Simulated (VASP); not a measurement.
# BaMnO3 (Pm-3m) in VASP: a series of runs, part 2 of 3

VASP 6.6.1. Earlier steps stand in the parts before.

## (4) Single point, PBEsol, collinear spin, ferromagnetic start

This run uses another cell than the first one, of 10.60 Å³/atom.

The input, INCAR:

```
  PREC = Accurate
  ENCUT = 520
  EDIFF = 1E-6
  ISMEAR = 0
  SIGMA = 0.15
  LREAL = F
  LASPH = T
  NELM = 150
  ALGO = Normal
  ISIF = 2
  LWAVE = F
  LCHARG = F
  ISPIN = 2
  MAGMOM = 0 2.8 0 0 0
  LORBIT = 11
  LMAXMIX = 4
  GGA = PS
  NBANDS = 32
```

The input, KPOINTS:

```
Automatic mesh
0
Gamma
  5 5 5
```

The input, POSCAR:

```
BaMnO3
1.0
    3.7562181174      0.0000000000      0.0000000000
    0.0000000000      3.7562181174      0.0000000000
    0.0000000000      0.0000000000      3.7562181174
Ba Mn O
1 1 3
Direct
    0.5000000000      0.5000000000      0.5000000000
    0.0000000000      0.0000000000      0.0000000000
    0.5000000000      0.0000000000      0.0000000000
    0.0000000000      0.5000000000      0.0000000000
    0.0000000000      0.0000000000      0.5000000000
```

Potentials or basis: VASP PAW PBE potentials, release 64 (Ba_sv, Mn_pv, O).

The run is started by

```
cat potpaw_PBE.64/Ba_sv/POTCAR potpaw_PBE.64/Mn_pv/POTCAR potpaw_PBE.64/O/POTCAR > POTCAR
mpirun -np 1 vasp_std > vasp.out
```

OUTCAR:

```text
PREC = Accurate
   ENCUT = 520
   EDIFF = 1E-6
   ISMEAR = 0
   LREAL = F
   LASPH = T
   NELM = 150
   ISIF = 2
   ISPIN = 2
   LORBIT = 11
   GGA = PS

 ion  position               nearest neighbor table
   1  0.500  0.500  0.500-   3 2.66   4 2.66   5 2.66   3 2.66   4 2.66   3 2.66   5 2.66   3 2.66
                             4 2.66   5 2.66   4 2.66   5 2.66   2 3.25   2 3.25   2 3.25   2 3.25
   2  0.000  0.000  0.000-   3 1.88   4 1.88   5 1.88   5 1.88   4 1.88   3 1.88   1 3.25   1 3.25
                             1 3.25   1 3.25   1 3.25   1 3.25   1 3.25   1 3.25
   3  0.500  0.000  0.000-   2 1.88   2 1.88   1 2.66   1 2.66   1 2.66   1 2.66
   4  0.000  0.500  0.000-   2 1.88   2 1.88   1 2.66   1 2.66   1 2.66   1 2.66
   5  0.000  0.000  0.500-   2 1.88   2 1.88   1 2.66   1 2.66   1 2.66   1 2.66

  LATTYP: Found a simple cubic cell.
 ALAT       =     3.7562181174

  Lattice vectors:

 A1 = (   3.7562181174,   0.0000000000,   0.0000000000)
 A2 = (   0.0000000000,   3.7562181174,   0.0000000000)
 A3 = (   0.0000000000,   0.0000000000,   3.7562181174)

Analysis of symmetry for initial positions (statically):
=====================================================================
 Subroutine PRICEL returns:
 Original cell was already a primitive cell.

 Routine SETGRP: Setting up the symmetry group for a
 simple cubic supercell.

 Subroutine GETGRP returns: Found 48 space group operations
 (whereof 48 operations were pure point group operations)
 out of a pool of 48 trial point group operations.

The static configuration has the point symmetry O_h .

Analysis of symmetry for dynamics (positions and initial velocities):
=====================================================================
 Subroutine PRICEL returns:
 Original cell was already a primitive cell.

 Routine SETGRP: Setting up the symmetry group for a
 simple cubic supercell.

 Subroutine GETGRP returns: Found 48 space group operations
 (whereof 48 operations were pure point group operations)
 out of a pool of 48 trial point group operations.

The dynamic configuration has the point symmetry O_h .
[... 158 lines left out ...]
 Fermi energy:         5.4513109373

 spin component 1

 k-point     1 :       0.0000    0.0000    0.0000
  band No.  band energies     occupation
      1     -44.6868      1.00000
      2     -44.6868      1.00000
      3     -44.6868      1.00000
      4     -19.7843      1.00000
      5     -13.0626      1.00000
      6     -12.1508      1.00000
[... 339 lines left out ...]
     31      20.9126      0.00000
     32      21.8186      0.00000
 Fermi energy:         5.4513109373

 spin component 2

 k-point     1 :       0.0000    0.0000    0.0000
  band No.  band energies     occupation
      1     -42.0510      1.00000
      2     -42.0510      1.00000
      3     -42.0510      1.00000
      4     -19.7594      1.00000
      5     -12.8773      1.00000
      6     -11.9345      1.00000
[... 339 lines left out ...]
     31      21.1804      0.00000
     32      22.3023      0.00000

------------------------ aborting loop because EDIFF is reached ----------------------------------------

  FORCE on cell =-STRESS in cart. coord.  units (eV):
  Direction    XX          YY          ZZ          XY          YZ          ZX
  --------------------------------------------------------------------------------------
  -------------------------------------------------------------------------------------
  Total        7.8702349      7.8702349      7.8702349      0.0000000      0.0000000      0.0000000
  in kB      237.9281719    237.9281719    237.9281719      0.0000000      0.0000000      0.0000000
  external PRESSURE =     237.9281719 kB  Pullay stress =       0.0000000 kB

 VOLUME and BASIS-vectors are now :
 -----------------------------------------------------------------------------
  energy-cutoff  :      520.00
  volume of cell :       53.00
      direct lattice vectors                 reciprocal lattice vectors
     3.756218117  0.000000000  0.000000000     0.266225221  0.000000000  0.000000000
     0.000000000  3.756218117  0.000000000     0.000000000  0.266225221  0.000000000
     0.000000000  0.000000000  3.756218117     0.000000000  0.000000000  0.266225221

 POSITION                                       TOTAL-FORCE (eV/Angst)
 -----------------------------------------------------------------------------------
      1.87811      1.87811      1.87811         0.000000      0.000000      0.000000
      0.00000      0.00000      0.00000         0.000000      0.000000      0.000000
      1.87811      0.00000      0.00000         0.000000      0.000000      0.000000
      0.00000      1.87811      0.00000         0.000000      0.000000      0.000000
      0.00000      0.00000      1.87811         0.000000      0.000000      0.000000
 -----------------------------------------------------------------------------------
    total drift:                               -0.000000      0.000000     -0.000000

  FREE ENERGIE OF THE ION-ELECTRON SYSTEM (eV)
  ---------------------------------------------------
  free  energy   TOTEN  =       -37.9769738831 eV

  energy  without entropy=      -37.9652991003  energy(sigma->0) =      -37.97113649

 total charge

# of ion       s       p       d       tot
------------------------------------------
    1        2.019   5.663   0.491   8.174
    2        0.354   6.485   5.009  11.849
    3        1.562   3.480   0.000   5.042
    4        1.562   3.480   0.000   5.042
    5        1.562   3.480   0.000   5.042
--------------------------------------------------
tot          7.059  22.588   5.501  35.148

 magnetization (x)

# of ion       s       p       d       tot
------------------------------------------
    1        0.002  -0.000   0.015   0.017
    2        0.003   0.010   2.369   2.381
    3        0.002   0.089   0.000   0.091
    4        0.002   0.089   0.000   0.091
    5        0.002   0.089   0.000   0.091
--------------------------------------------------
tot          0.010   0.278   2.384   2.672
```

stdout:

```text
POSCAR found type information on POSCAR BaMnO
 POSCAR found :  3 types and       5 ions
 scaLAPACK will be used
 -----------------------------------------------------------------------------
|                                                                             |
|                                                                             |
|     You enforced a specific xc type in the INCAR file but a different       |
|     I HOPE YOU KNOW WHAT YOU ARE DOING!                                     |
|                                                                             |
 -----------------------------------------------------------------------------

 LDA part: xc-table for (Slater+PW92), standard interpolation
 POSCAR, INCAR and KPOINTS ok, starting setup
 FFT: planning ... GRIDC
 FFT: planning ... GRID_SOFT
 FFT: planning ... GRID
 WAVECAR not read
 entering main loop
```

It took 41 s on 1 thread of Intel Xeon 8259CL, shared host; peak memory 0.19 GiB.

What came out:

```
Free energy                                           : -37.9770 eV
Pressure                                              : 23.8 GPa
Net moment                                            : 2.81 μB per cell
Site moments                                          : Ba +0.02; Mn +2.38; O +0.09 μB
Valence electrons inside the program's atomic spheres : Ba 8.17; Mn 11.85; O 5.04
```

Levels at points of the mesh, in eV from the Fermi level:
Spin up:
| k point | band 20 | band 21 | band 22 | band 23 | band 24 | band 25 |
| --- | --- | --- | --- | --- | --- | --- |
| (0.00, 0.00, 0.00) | -0.92 | -0.92 | -0.92 | -0.53 | -0.53 | 4.44 |
Spin down:
```csv
k point,band 15,band 16,band 17,band 18,band 19,band 20,band 21,band 22,band 23,band 24
"(0.00, 0.00, 0.00)",-2.11,-2.11,-0.73,-0.73,-0.73,-0.15,-0.15,-0.15,1.24,1.24
```

Caveat: the cell stands under pressure; the PAW data sets were made with another functional, which shifts forces and pressure a little; spin-orbit coupling is left out, which moves the levels of the heavy elements; a cell with one magnetic atom can't hold antiferromagnetic order, which such compounds often take; semilocal functionals often make such compounds metallic where correlation or magnetic order opens a gap, which also shifts bond lengths. With open d or f shells a metallic result of PBEsol can be an artefact of self-interaction; +U or a hybrid may open a gap.

(Continued in part 3 of 3.)
